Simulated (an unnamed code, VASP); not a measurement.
# Cd (Cadmium): VASP beside the unnamed code, part 2 of 2

One calculation is typed for both programs; each brings its own data sets. How far apart do they land? The structure shown comes from an earlier run, which isn't shown and may have moved the atoms alone.

VASP 6.6.1 and the unnamed code.

So far: The starting structure; the unnamed code: elastic constants, PBE.

### 3. VASP: elastic constants, PBE

Level of this step: PBE; plane waves and PAW (Cd) (VASP).

The same cell, functional, mesh and smearing now go to VASP, with its own data sets.

Lines of VASP's logs that name or quote its potential files are left out.

File INCAR:

```
SYSTEM = Cd
PREC = Accurate
ENCUT = 500
EDIFF = 1E-08
NELM = 120
ISMEAR = -1
SIGMA = 0.15
LREAL = .FALSE.
ALGO = Normal
GGA = PE
NBANDS = 18
LORBIT = 11
LWAVE = .FALSE.
LCHARG = .FALSE.
ISIF = 3
IBRION = 6
NFREE = 2
POTIM = 0.015
NSW = 1
LASPH = .TRUE.
GGA_COMPAT = .FALSE.
KPAR = 2
```

File POSCAR:

```
Cd
1.0
    3.0287572315      0.0000000000      0.0000000000
   -1.5143786158      2.6229807044      0.0000000000
    0.0000000000      0.0000000000      5.7793922491
Cd
2
Direct
    0.3333333333      0.6666666667      0.2500000000
    0.6666666667      0.3333333333      0.7500000000
```

File KPOINTS:

```
Automatic mesh
0
Gamma
21 21 10
0 0 0
```

Potentials, in the order of the species: Cd (PBE family, release 64).

The run is started by

```sh
mpirun -np 2 vasp_std
```

Numbers of over 12 decimals in the logs are rounded to 6 here.

Output:

```text
[banner, memory and clock lines left out]
running    2 mpi-ranks, on    1 nodes
 distrk:  each k-point on    1 cores,    2 groups
 distr:  one band on    1 cores,    1 groups

 POSCAR found type information on POSCAR Cd
 POSCAR found :  1 types and       2 ions
 LDA part: xc-table for (Slater+PW92), standard interpolation
 POSCAR, INCAR and KPOINTS ok, starting setup
 FFT: planning ... GRIDC
 FFT: planning ... GRID_SOFT
 FFT: planning ... GRID
 WAVECAR not read
 entering main loop
       N       E                     dE             d eps       ncg     rms          rms(c)
DAV:   1     0.167317524548E+03    0.16732E+03   -0.12829E+04 10376   0.129E+03
DAV:   2     0.223610227213E+01   -0.16508E+03   -0.15996E+03 10602   0.337E+02
DAV:   3    -0.159538835103E+01   -0.38315E+01   -0.38246E+01 12034   0.592E+01
DAV:   4    -0.160177964815E+01   -0.63913E-02   -0.63906E-02 11220   0.220E+00
DAV:   5    -0.160179918053E+01   -0.19532E-04   -0.19533E-04 11270   0.119E-01    0.388E+00
DAV:   6    -0.151720665776E+01    0.84593E-01   -0.23622E-01 11068   0.575E+00    0.319E+00
DAV:   7    -0.151429272825E+01    0.29139E-02   -0.24541E-02 11048   0.146E+00    0.159E+00
DAV:   8    -0.151497591320E+01   -0.68318E-03   -0.32642E-03 10822   0.713E-01    0.870E-02
DAV:   9    -0.151502826423E+01   -0.52351E-04   -0.29641E-05 11874   0.568E-02    0.329E-02
DAV:  10    -0.151506728366E+01   -0.39019E-04   -0.35400E-05 11014   0.606E-02    0.294E-03
DAV:  11    -0.151506718400E+01    0.99659E-07   -0.25720E-08  9272   0.144E-03    0.150E-03
DAV:  12    -0.151506701275E+01    0.17126E-06   -0.23532E-08  9010   0.125E-03    0.128E-04
DAV:  13    -0.151506702106E+01   -0.83141E-08   -0.51017E-10  5638   0.274E-04
   1 F= -.15150670E+01 E0= -.14929579E+01  d E =-.442183E-01
[... from here on, the cycles between the ionic steps are left out ...]
   2 F= -.15139505E+01 E0= -.14905541E+01  d E =-.467929E-01
   3 F= -.15107682E+01 E0= -.14896647E+01  d E =-.422070E-01
   9 F= -.15143181E+01 E0= -.14920755E+01  d E =-.444851E-01
  10 F= -.15148517E+01 E0= -.14927201E+01  d E =-.442632E-01
  11 F= -.15148517E+01 E0= -.14927201E+01  d E =-.442632E-01
  12 F= -.15148453E+01 E0= -.14927237E+01  d E =-.442432E-01
  13 F= -.15148453E+01 E0= -.14927238E+01  d E =-.442431E-01
  14 F= -.15150476E+01 E0= -.14929378E+01  d E =-.442196E-01
  15 F= -.15150476E+01 E0= -.14929378E+01  d E =-.442196E-01
  16 F= -.15148973E+01 E0= -.14927886E+01  d E =-.442174E-01
 Finite differences progress:
  Degree of freedom:   8/  8
  Displacement:        1/  2
  Total:              15/ 16
 bond charge predicted
       N       E                     dE             d eps       ncg     rms          rms(c)
DAV:   1    -0.151238870653E+01    0.25086E-02   -0.74747E+00 15716   0.187E+01    0.106E-01
DAV:   2    -0.151489933991E+01   -0.25106E-02   -0.25242E-02 16214   0.124E+00    0.411E-02
DAV:   3    -0.151489981269E+01   -0.47278E-06   -0.15327E-04 16510   0.896E-02    0.259E-02
DAV:   4    -0.151489756385E+01    0.22488E-05   -0.14185E-05 16646   0.238E-02    0.934E-03
DAV:   5    -0.151489740855E+01    0.15531E-06   -0.41265E-06 16744   0.138E-02    0.270E-03
DAV:   6    -0.151489733885E+01    0.69695E-07   -0.43496E-07 16084   0.360E-03    0.789E-04
DAV:   7    -0.151489733386E+01    0.49968E-08   -0.11736E-08 12388   0.735E-04
  17 F= -.15148973E+01 E0= -.14927886E+01  d E =-.442175E-01
 Finite differences progress:
  Degree of freedom:   8/  8
  Displacement:        2/  2
  Total:              16/ 16
```

OUTCAR, selected parts (step 3):

```text
ion  position               nearest neighbor table
   1  0.333  0.667  0.250-   2 3.38   2 3.38   2 3.38   2 3.38   2 3.38   2 3.38
   2  0.667  0.333  0.750-   1 3.38   1 3.38   1 3.38   1 3.38   1 3.38   1 3.38

  LATTYP: Found a hexagonal cell.
 ALAT       =     3.0287572315
 C/A-ratio  =     1.9081728271

 Subroutine GETGRP returns: Found 24 space group operations
 (whereof 12 operations were pure point group operations)

The static configuration has the point symmetry D_3d.
 The point group associated with its full space group is D_6h.

 Found    288 irreducible k-points:

   k-points           NKPTS =    288   k-points in BZ     NKDIM =    288   number of bands    NBANDS=     18

   dimension x,y,z NGX =    24 NGY =   24 NGZ =   42
   dimension x,y,z NGXF=    48 NGYF=   48 NGZF=   84

   ENCUT  =  500.0 eV  36.75 Ry    6.06 a.u.   5.52  5.52 10.54*2*pi/ulx,y,z

   NELECT =      24.0000    total number of electrons

 k-points in reciprocal lattice and weights: Automatic mesh
   0.00000000  0.00000000  0.00000000       0.000
   0.04761905 -0.00000000  0.00000000       0.001
   0.09523810 -0.00000000  0.00000000       0.001
   0.14285714  0.00000000  0.00000000       0.001
   0.19047619 -0.00000000  0.00000000       0.001
   0.23809524  0.00000000  0.00000000       0.001
   0.28571429 -0.00000000  0.00000000       0.001
   0.33333333 -0.00000000  0.00000000       0.001
   0.38095238 -0.00000000  0.00000000       0.001
[...]
0.33333333  0.28571429  0.50000000       0.003
   0.33333333  0.33333333  0.50000000       0.000

 average (electrostatic) potential at core
       1 -39.7494       2 -39.7494

 E-fermi :   2.5524

 k-point     1 :       0.0000    0.0000    0.0000
  band No.  band energies     occupation
    ...
      9      -5.8998      2.00000
     10      -5.8866      2.00000
     11      -5.8866      2.00000
     12      -0.6345      2.00000
     13      -0.2510      2.00000
     14      12.4508      0.00000
     15      16.5477      0.00000
     16      16.8435      0.00000
     17      16.9585      0.00000
     18      16.9585      0.00000

 k-point     2 :       0.0476   -0.0000    0.0000
  band No.  band energies     occupation
    ...
      9      -5.9131      2.00000
     10      -5.8864      2.00000
     11      -5.8516      2.00000
     12      -0.6009      2.00000
     13      -0.1686      2.00000
     14      12.5207      0.00000
     15      15.7893      0.00000
     16      16.4348      0.00000
     17      16.5507      0.00000
     18      16.7098      0.00000

 k-point     3 :       0.0952   -0.0000    0.0000
  band No.  band energies     occupation
    ...
      9      -5.9835      2.00000
     10      -5.8863      2.00000
     11      -5.6998      2.00000
     12      -0.4977      2.00000
     13       0.0722      2.00000
     14      12.7259      0.00000
     15      14.0514      0.00000
     16      15.5349      0.00000
     17      16.3853      0.00000
     18      16.5301      0.00000

  Total        0.0901853      0.0901853      0.0400419     -0.0000000      0.0000000     -0.0000000
  in kB        3.1470573      3.1470573      1.3972810     -0.0000000      0.0000000     -0.0000000
  external PRESSURE =       2.5637986 kB  Pullay stress =       0.0000000 kB

  energy-cutoff  :      500.00
  volume of cell :       45.91
      direct lattice vectors                 reciprocal lattice vectors
     3.028757232  0.000000000  0.000000000     0.330168423  0.190622828  0.000000000
    -1.514378616  2.622980704  0.000000000     0.000000000  0.381245656  0.000000000
     0.000000000  0.000000000  5.779392249     0.000000000  0.000000000  0.173028574

 POSITION                                       TOTAL-FORCE (eV/Angst)
 -----------------------------------------------------------------------------------
     -0.00000      1.74865      1.42985         0.000000      0.000000      0.022931
      1.51438      0.87433      4.33454        -0.000000     -0.000000     -0.022931
 -----------------------------------------------------------------------------------
    total drift:                               -0.000000      0.000000     -0.001727

  FREE ENERGIE OF THE ION-ELECTRON SYSTEM (eV)
  ---------------------------------------------------
  free  energy   TOTEN  =        -1.5148973339 eV

  energy  without entropy=       -1.4706798699  energy(sigma->0) =       -1.49278860

  SYMMETRIZED ELASTIC MODULI (kBar)
 Direction    XX          YY          ZZ          XY          YZ          ZX
 --------------------------------------------------------------------------------
 XX         836.9468    371.0564    293.3990     -0.0000      0.0000      0.0000
 YY         371.0564    836.9468    293.3990     -0.0000     -0.0000      0.0000
 ZZ         293.3990    293.3990    428.3750     -0.0000      0.0000      0.0000
 XY          -0.0000     -0.0000     -0.0000    232.9452      0.0000     -0.0000
 YZ           0.0000     -0.0000      0.0000      0.0000     69.0464     -0.0000
 ZX           0.0000      0.0000      0.0000      0.0000     -0.0000     69.0464
 --------------------------------------------------------------------------------

 Eigenvectors and eigenvalues of the dynamical matrix
 ----------------------------------------------------

   1 f  =    2.575830 THz    16.184418 2PiTHz   85.920444 cm-1    10.652773 meV
             X         Y         Z           dx          dy          dz
     -0.000000  1.748654  1.444848     0.000000    0.000000    0.707107
      1.514379  0.874327  4.334544     0.000000   -0.000000   -0.707107

   2 f  =    0.884089 THz     5.554895 2PiTHz   29.490032 cm-1     3.656296 meV
             X         Y         Z           dx          dy          dz
     -0.000000  1.748654  1.444848     0.370912   -0.602017   -0.000000
      1.514379  0.874327  4.334544    -0.370912    0.602017   -0.000000

   3 f  =    0.884089 THz     5.554895 2PiTHz   29.490032 cm-1     3.656296 meV
             X         Y         Z           dx          dy          dz
     -0.000000  1.748654  1.444848     0.602017    0.370912    0.000000
      1.514379  0.874327  4.334544    -0.602017   -0.370912    0.000000

   4 f  =    0.000000 THz     0.000000 2PiTHz    0.000001 cm-1     0.000000 meV
             X         Y         Z           dx          dy          dz
     -0.000000  1.748654  1.444848     0.095715    0.609834   -0.344878
      1.514379  0.874327  4.334544     0.095715    0.609834   -0.344878

   5 f  =    0.000000 THz     0.000000 2PiTHz    0.000000 cm-1     0.000000 meV
             X         Y         Z           dx          dy          dz
     -0.000000  1.748654  1.444848     0.700432   -0.075694    0.060548
      1.514379  0.874327  4.334544     0.700432   -0.075694    0.060548

   6 f/i=    0.000000 THz     0.000000 2PiTHz    0.000001 cm-1     0.000000 meV
             X         Y         Z           dx          dy          dz
     -0.000000  1.748654  1.444848    -0.015300    0.349818    0.614323
      1.514379  0.874327  4.334544    -0.015300    0.349818    0.614323

 ELASTIC MODULI CONTR FROM IONIC RELAXATION (kBar)
 Direction    XX          YY          ZZ          XY          YZ          ZX
 --------------------------------------------------------------------------------
 XX         -53.3876     53.3876     -0.0000      0.0000      0.0000      0.0000
 YY          53.3876    -53.3876      0.0000      0.0000     -0.0000     -0.0000
 ZZ          -0.0000      0.0000     -0.0000     -0.0000      0.0000      0.0000
 XY           0.0000      0.0000     -0.0000    -53.3876     -0.0000     -0.0000
 YZ           0.0000     -0.0000      0.0000     -0.0000     -0.0000     -0.0000
 ZX           0.0000     -0.0000      0.0000     -0.0000     -0.0000     -0.0000
 --------------------------------------------------------------------------------

 TOTAL ELASTIC MODULI (kBar)
 Direction    XX          YY          ZZ          XY          YZ          ZX
 --------------------------------------------------------------------------------
 XX         783.5593    424.4439    293.3990     -0.0000      0.0000      0.0000
 YY         424.4439    783.5593    293.3990     -0.0000     -0.0000     -0.0000
 ZZ         293.3990    293.3990    428.3750     -0.0000      0.0000      0.0000
 XY          -0.0000     -0.0000     -0.0000    179.5577     -0.0000     -0.0000
 YZ           0.0000     -0.0000      0.0000     -0.0000     69.0464     -0.0000
 ZX           0.0000     -0.0000      0.0000      0.0000     -0.0000     69.0464
 --------------------------------------------------------------------------------

 total charge
# of ion       s       p       d       tot
------------------------------------------
    1        0.528   0.278   9.487  10.294
    2        0.528   0.278   9.487  10.294
--------------------------------------------------
tot          1.057   0.557  18.975  20.588

[... 3 further parts left out ...]
```

CONTCAR:

```
Cd
   1.00000000000000
     3.0287572315000002    0.0000000000000000    0.0000000000000000
    -1.5143786158000001    2.6229807044000002    0.0000000000000000
     0.0000000000000000    0.0000000000000000    5.7793922490999998
  Cd
     2
Direct
     0.3333333332999970    0.6666666667000030    0.2474045713885684
     0.6666666667000030    0.3333333332999970    0.7500000000000000
```

Levels, forces or a CONTCAR printed for this step are those of its last displaced cell, not of the structure at rest.

### 4. Side by side

Known differences besides the potentials themselves: the data sets hold 40 valence electrons in the unnamed code (on its PAW soft_1 files) and 24 in VASP; the cutoff is 420 eV in the unnamed code and 500 eV in VASP; VASP takes each elastic constant from one size of strain, the unnamed code from those that its log lists. Total energies have different zeros and are not compared.

The two programs side by side:

```
 quantity  unnamed  VASP  difference
C11 (GPa)    75.0  78.4     -4.34 %
C22 (GPa)    75.0  78.4     -4.34 %
C33 (GPa)    41.4  42.8     -3.33 %
C12 (GPa)    40.9  42.4     -3.60 %
C13 (GPa)    28.6  29.3     -2.58 %
C23 (GPa)    28.6  29.3     -2.58 %
C44 (GPa)     6.5   6.9     -5.91 %
C55 (GPa)     6.5   6.9     -5.91 %
C66 (GPa)    17.0  18.0     -5.22 %
```

### 5. Results

```yaml
difference_in_c44_elastic_constants_pbe: -5.9 %
```

The difference in C44 is -5.9 % (elastic constants, PBE), beyond the 5 % picked in this series as the mark of a large difference. The data sets hold unlike numbers of valence electrons (40 in the unnamed code and 24 in VASP), so part of the differences may come from the potentials. How closely two codes agree says nothing of how well the functional describes the real material.

[Lines on the potential files, build, host, timing and source positions are cut from VASP's logs without a mark.]

[Logs are printed without paths, hosts, clocks, repeated set-up lines and the standing remarks that a program may print on its own settings, such as how far it seeks lower states.]

[Hosts, paths, dates, database ids (printed as entryN), source tags and the programs' standing remarks are cut or masked in the printed files.]

[VASP runs that did not converge can be left out without a line of their own.]
